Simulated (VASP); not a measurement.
# YPb3 (Pm-3m) in VASP: further runs, part 2 of 2

VASP 6.6.1.

### 3 Single point, PBEsol

INCAR reads:

```
SYSTEM = YPb3
  PREC = Accurate
  ENCUT = 520
  EDIFF = 1E-6
  ISMEAR = 0
  SIGMA = 0.1
  LREAL = .FALSE.
  LASPH = .TRUE.
  NELM = 60
  ALGO = Normal
  ISIF = 2
  LWAVE = .FALSE.
  LCHARG = .FALSE.
  GGA = PS
  NBANDS = 34
```

KPOINTS reads:

```
regular mesh
0
G
  3 3 3
  0 0 0
```

POSCAR reads:

```
YPb3
1.0
    4.8140000000      0.0000000000      0.0000000000
    0.0000000000      4.8140000000      0.0000000000
    0.0000000000      0.0000000000      4.8140000000
Y Pb
1 3
Direct
    0.0000000000      0.0000000000      0.0000000000
    0.0000000000      0.5000000000      0.5000000000
    0.5000000000      0.0000000000      0.5000000000
    0.5000000000      0.5000000000      0.0000000000
```

Potentials or basis: VASP PAW PBE potentials, release 64 (Y_sv, Pb_d).

Launch:

```sh
> cat potpaw_PBE.64/Y_sv/POTCAR potpaw_PBE.64/Pb_d/POTCAR > POTCAR
> mpirun -np 1 vasp_std > vasp.out
```

OUTCAR:

```text
SYSTEM = YPb3
   PREC = Accurate
   ENCUT = 520
   EDIFF = 1E-6
   ISMEAR = 0
   LREAL = .FALSE.
   LASPH = .TRUE.
   NELM = 60
   ISIF = 2
   GGA = PS

 ion  position               nearest neighbor table
   1  0.000  0.000  0.000-   2 3.40   3 3.40   4 3.40   2 3.40   3 3.40   2 3.40   4 3.40   2 3.40
                             3 3.40   4 3.40   3 3.40   4 3.40
   2  0.000  0.500  0.500-   1 3.40   3 3.40   4 3.40   1 3.40   4 3.40   1 3.40   3 3.40   1 3.40
                             3 3.40   4 3.40   4 3.40   3 3.40
   3  0.500  0.000  0.500-   1 3.40   2 3.40   4 3.40   1 3.40   4 3.40   2 3.40   4 3.40   4 3.40
                             1 3.40   2 3.40   1 3.40   2 3.40
   4  0.500  0.500  0.000-   1 3.40   2 3.40   3 3.40   2 3.40   3 3.40   1 3.40   3 3.40   3 3.40
                             1 3.40   2 3.40   2 3.40   1 3.40

  LATTYP: Found a simple cubic cell.
 ALAT       =     4.8140000000

  Lattice vectors:

 A1 = (   4.8140000000,   0.0000000000,   0.0000000000)
 A2 = (   0.0000000000,   4.8140000000,   0.0000000000)
 A3 = (   0.0000000000,   0.0000000000,   4.8140000000)

Analysis of symmetry for initial positions (statically):
=====================================================================
 Subroutine PRICEL returns:
 Original cell was already a primitive cell.

 Routine SETGRP: Setting up the symmetry group for a
 simple cubic supercell.

 Subroutine GETGRP returns: Found 48 space group operations
 (whereof 48 operations were pure point group operations)
 out of a pool of 48 trial point group operations.

The static configuration has the point symmetry O_h .

Analysis of symmetry for dynamics (positions and initial velocities):
=====================================================================
 Subroutine PRICEL returns:
 Original cell was already a primitive cell.

 Routine SETGRP: Setting up the symmetry group for a
 simple cubic supercell.

 Subroutine GETGRP returns: Found 48 space group operations
 (whereof 48 operations were pure point group operations)
 out of a pool of 48 trial point group operations.

The dynamic configuration has the point symmetry O_h .

 Subroutine INISYM returns: Found 48 space group operations
 (whereof 48 operations are pure point group operations),
 and found     1 'primitive' translations

----------------------------------------------------------------------------------------

                                     Primitive cell

  volume of cell :     111.5625

  direct lattice vectors                    reciprocal lattice vectors
     4.814000000  0.000000000  0.000000000     0.207727462  0.000000000  0.000000000
     0.000000000  4.814000000  0.000000000     0.000000000  0.207727462  0.000000000
     0.000000000  0.000000000  4.814000000     0.000000000  0.000000000  0.207727462

  length of vectors
     4.814000000  4.814000000  4.814000000     0.207727462  0.207727462  0.207727462

  position of ions in fractional coordinates (direct lattice)
     0.000000000  0.000000000  0.000000000
     0.000000000  0.500000000  0.500000000
     0.500000000  0.000000000  0.500000000
     0.500000000  0.500000000  0.000000000

  ion indices of the primitive-cell ions
   primitive index   ion index
                 1           1
                 2           2
                 3           3
                 4           4

----------------------------------------------------------------------------------------

[... 25 lines left out ...]
            Coordinates               Weight
  0.000000  0.000000  0.000000      1.000000
  0.333333  0.000000  0.000000      6.000000
  0.333333  0.333333  0.000000     12.000000
  0.333333  0.333333  0.333333      8.000000
   k-points           NKPTS =      4   k-points in BZ     NKDIM =      4   number of bands    NBANDS=     34
   number of dos      NEDOS =    301   number of ions     NIONS =      4
   total plane-waves  NPLWV =  46656
   dimension x,y,z NGX =    36 NGY =   36 NGZ =   36
   dimension x,y,z NGXF=    72 NGYF=   72 NGZF=   72
   ions per type =               1   3
   NGX,Y,Z   is equivalent  to a cutoff of  12.43, 12.43, 12.43 a.u.
   NGXF,Y,Z  is equivalent  to a cutoff of  24.86, 24.86, 24.86 a.u.
 SYSTEM =  YPb3
   PREC   = accura    normal or accurate (medium, high low for compatibility)
   ISTART =      0    job   : 0-new  1-cont  2-samecut
   ICHARG =      2    charge: 1-file 2-atom 10-const
   ISPIN  =      1    spin polarized calculation?
   LNONCOLLINEAR =      F non collinear calculations
   LSORBIT =      F    spin-orbit coupling
   LASPH  =      T    aspherical Exc in radial PAW
   ENCUT  =  520.0 eV  38.22 Ry    6.18 a.u.   8.95  8.95  8.95*2*pi/ulx,y,z
   NELM   =     60;   NELMIN=  2; NELMDL= -5     # of ELM steps
   EDIFF  = 0.1E-05   stopping-criterion for ELM
   LREAL  =      F    real-space projection
   EDIFFG = 0.1E-04   stopping-criterion for IOM
   NSW    =      0    number of steps for IOM
   IBRION =     -1    ionic relax: 0-MD 1-quasi-New 2-CG
   NFREE  =      0    steps in history (QN), initial steepest desc. (CG)
   ISIF   =      2    stress and relaxation
   ISYM   =      2    0-nonsym 1-usesym 2-fastsym
   POTIM  = 0.5000    time-step for ionic-motion
   TEBEG  =    0.0;   TEEND  =   0.0 temperature during run
   PSTRESS=    0.0 pullay stress
   NELECT =      53.0000    total number of electrons
   NUPDOWN=      -1.0000    fix difference up-down
   EMIN   =  10.00;   EMAX   =-10.00  energy-range for DOS
   EFERMI =   0.00;   METHOD = LEGACY
   ISMEAR =     0;   SIGMA  =   0.10  broadening in eV -4-tet -1-fermi 0-gaus
   EFERMI_NEDOS =   21; number of points for ismear=-14 and -15
   IALGO  =     38    algorithm
   IMIX   =      4    mixing-type and parameters
     AMIX     =   0.40;   BMIX     =  1.00
     AMIX_MAG =   1.60;   BMIX_MAG =  1.00
  volume/ion in A,a.u.               =      27.89       188.22
  Fermi-wavevector in a.u.,A,eV,Ry     =   1.277401  2.413939 22.201364  1.631754
  Thomas-Fermi vector in A             =   2.410003
   LORBIT       =      0    0 simple, 1 ext, 2 COOP (PROOUT), +10 PAW based schemes
   GGA     = PS    functional components
   LHFCALC =     F    Hartree Fock is set to
   AEXX    =    0.0000 exact exchange contribution
   IVDW    =     0    specifies the selected vdW correction
   LEPSILON=     F    determine dielectric tensor
   LRPA    =     F    only Hartree local field effects (RPA)
 non-spin polarized calculation
 Gauss-broadening in eV      SIGMA  =   0.10
  energy-cutoff  :      520.00
  volume of cell :      111.56
 maximum number of plane-waves:      3018
 NGX is ok and might be reduce to    36
   NGX = 17   NGY = 17   NGZ = 17

 number of electron      53.0000032 magnetization

 Free energy of the ion-electron system (eV)
  ---------------------------------------------------
  ext. energy  EPLUGINS =         0.00000000
  ---------------------------------------------------
  free energy    TOTEN  =       -20.07674793 eV

  energy without entropy =      -20.03182645  energy(sigma->0) =      -20.05428719

 E-fermi :   7.3779     XC(G=0): -10.6081

 val. band max:        7.3294377360   @ k =   0.3333   0.0000   0.0000
 cond. band min:       7.3860502112   @ k =   0.3333   0.3333   0.0000
 fundamental gap:      0.0566124752
 Fermi energy:         7.3778911438

 k-point     1 :       0.0000    0.0000    0.0000
  band No.  band energies     occupation
      1     -36.1967      2.00000
      2     -16.2001      2.00000
      3     -16.2001      2.00000
      4     -16.2001      2.00000
      5      -9.9642      2.00000
      6      -9.9523      2.00000
[... 137 lines left out ...]
     33      11.3702      0.00000
     34      11.3725      0.00000

------------------------ aborting loop because EDIFF is reached ----------------------------------------

  FORCE on cell =-STRESS in cart. coord.  units (eV):
  Direction    XX          YY          ZZ          XY          YZ          ZX
  --------------------------------------------------------------------------------------
  -------------------------------------------------------------------------------------
  Total       -0.3988118     -0.3988118     -0.3988118      0.0000000      0.0000000     -0.0000000
  in kB       -5.7274364     -5.7274364     -5.7274364      0.0000000      0.0000000     -0.0000000
  external PRESSURE =      -5.7274364 kB  Pullay stress =       0.0000000 kB

 VOLUME and BASIS-vectors are now :
 -----------------------------------------------------------------------------
  energy-cutoff  :      520.00
  volume of cell :      111.56
      direct lattice vectors                 reciprocal lattice vectors
     4.814000000  0.000000000  0.000000000     0.207727462  0.000000000  0.000000000
     0.000000000  4.814000000  0.000000000     0.000000000  0.207727462  0.000000000
     0.000000000  0.000000000  4.814000000     0.000000000  0.000000000  0.207727462

 POSITION                                       TOTAL-FORCE (eV/Angst)
 -----------------------------------------------------------------------------------
      0.00000      0.00000      0.00000         0.000000      0.000000      0.000000
      0.00000      2.40700      2.40700         0.000000      0.000000      0.000000
      2.40700      0.00000      2.40700         0.000000      0.000000      0.000000
      2.40700      2.40700      0.00000         0.000000      0.000000      0.000000
 -----------------------------------------------------------------------------------
    total drift:                                0.000000      0.000000      0.000000

  FREE ENERGIE OF THE ION-ELECTRON SYSTEM (eV)
  ---------------------------------------------------
  free  energy   TOTEN  =       -20.0767479327 eV

  energy  without entropy=      -20.0318264494  energy(sigma->0) =      -20.05428719
```

Wall time 14 s (1 thread of AMD EPYC 9R45 (Zen 5), shared host); peak memory 0.18 GiB.

What came out:

- Free energy: -20.0767 eV
- Pressure: -0.6 GPa
- Band gap on the k mesh: none (metal or under the smearing width)

Caveat: the k mesh is coarse (spacing up to 0.44 Å⁻¹), so the values aren't converged; the PAW data sets were made with another functional, which shifts forces and pressure a little. Spin-orbit coupling is left out, which matters for the levels of Pb.

### 4 Single point, PBEsol

INCAR reads:

```
ALGO = Normal
EDIFF = 1E-7
ENCUT = 520
GGA = PS
ISIF = 2
ISMEAR = 0
LASPH = True
LCHARG = False
LREAL = False
LWAVE = False
NBANDS = 34
NELM = 60
PREC = Accurate
SIGMA = 0.1
```

KPOINTS reads:

```
k-points
0
Gamma
  4 4 4
```

POSCAR is that of step 3.

Potentials or basis: VASP PAW PBE potentials, release 64 (Y_sv, Pb_d).

Launch:

```sh
> cat potpaw_PBE.64/Y_sv/POTCAR potpaw_PBE.64/Pb_d/POTCAR > POTCAR
> mpirun -np 1 vasp_std > vasp.out
```

OUTCAR:

```text
EDIFF = 1E-7
   ENCUT = 520
   GGA = PS
   ISIF = 2
   ISMEAR = 0
   LASPH = True
   LREAL = False
   NELM = 60
   PREC = Accurate

 ion  position               nearest neighbor table
   1  0.000  0.000  0.000-   2 3.40   3 3.40   4 3.40   2 3.40   3 3.40   2 3.40   4 3.40   2 3.40
                             3 3.40   4 3.40   3 3.40   4 3.40
   2  0.000  0.500  0.500-   1 3.40   3 3.40   4 3.40   1 3.40   4 3.40   1 3.40   3 3.40   1 3.40
                             3 3.40   4 3.40   4 3.40   3 3.40
[... 560 lines left out ...]
  --------------------------------------------------------------------------------------
  -------------------------------------------------------------------------------------
  Total        0.0103091      0.0103091      0.0103091     -0.0000000     -0.0000000      0.0000000
  in kB        0.1480518      0.1480518      0.1480518     -0.0000000     -0.0000000      0.0000000
  external PRESSURE =       0.1480518 kB  Pullay stress =       0.0000000 kB

 VOLUME and BASIS-vectors are now :
 -----------------------------------------------------------------------------
  energy-cutoff  :      520.00
  volume of cell :      111.56
      direct lattice vectors                 reciprocal lattice vectors
     4.814000000  0.000000000  0.000000000     0.207727462  0.000000000  0.000000000
     0.000000000  4.814000000  0.000000000     0.000000000  0.207727462  0.000000000
     0.000000000  0.000000000  4.814000000     0.000000000  0.000000000  0.207727462

 POSITION                                       TOTAL-FORCE (eV/Angst)
 -----------------------------------------------------------------------------------
      0.00000      0.00000      0.00000         0.000000      0.000000      0.000000
      0.00000      2.40700      2.40700         0.000000      0.000000      0.000000
      2.40700      0.00000      2.40700         0.000000      0.000000      0.000000
      2.40700      2.40700      0.00000         0.000000      0.000000      0.000000
 -----------------------------------------------------------------------------------
    total drift:                                0.000000      0.000000      0.000000

  FREE ENERGIE OF THE ION-ELECTRON SYSTEM (eV)
  ---------------------------------------------------
  free  energy   TOTEN  =       -20.1223133773 eV

  energy  without entropy=      -20.1092206985  energy(sigma->0) =      -20.11576704
```

It took 29 s on 1 thread of AMD EPYC 9R45 (Zen 5), shared host; peak memory 0.19 GiB.

Results:

```
Free energy            : -20.1223 eV
Pressure               : 0.0 GPa
Band gap on the k mesh : none (metal or under the smearing width)
```

Caveat: the PAW data sets were made with another functional, which shifts forces and pressure a little. The run has no spin-orbit coupling, so splittings on Pb are missing.

### 5 The runs side by side

```tsv
k mesh	mesh quality	gap on the mesh (eV)	pressure (GPa)
2 × 2 × 2	coarse	none	1.3
3 × 3 × 3	coarse	none	-0.6
4 × 4 × 4	not flagged	none	0.0
```

Alike in all rows: task single point; level PBEsol; potentials or basis VASP PAW PBE potentials, release 64 (Y_sv, Pb_d); no spin polarisation; cell as given; cutoff (eV) 520; smearing gaussian 0.1 eV.

Caveats: some runs use coarse meshes; the PAW data sets were made with another functional, which shifts forces and pressure a little.

Absolute energies hang on the potentials; compare differences alone.
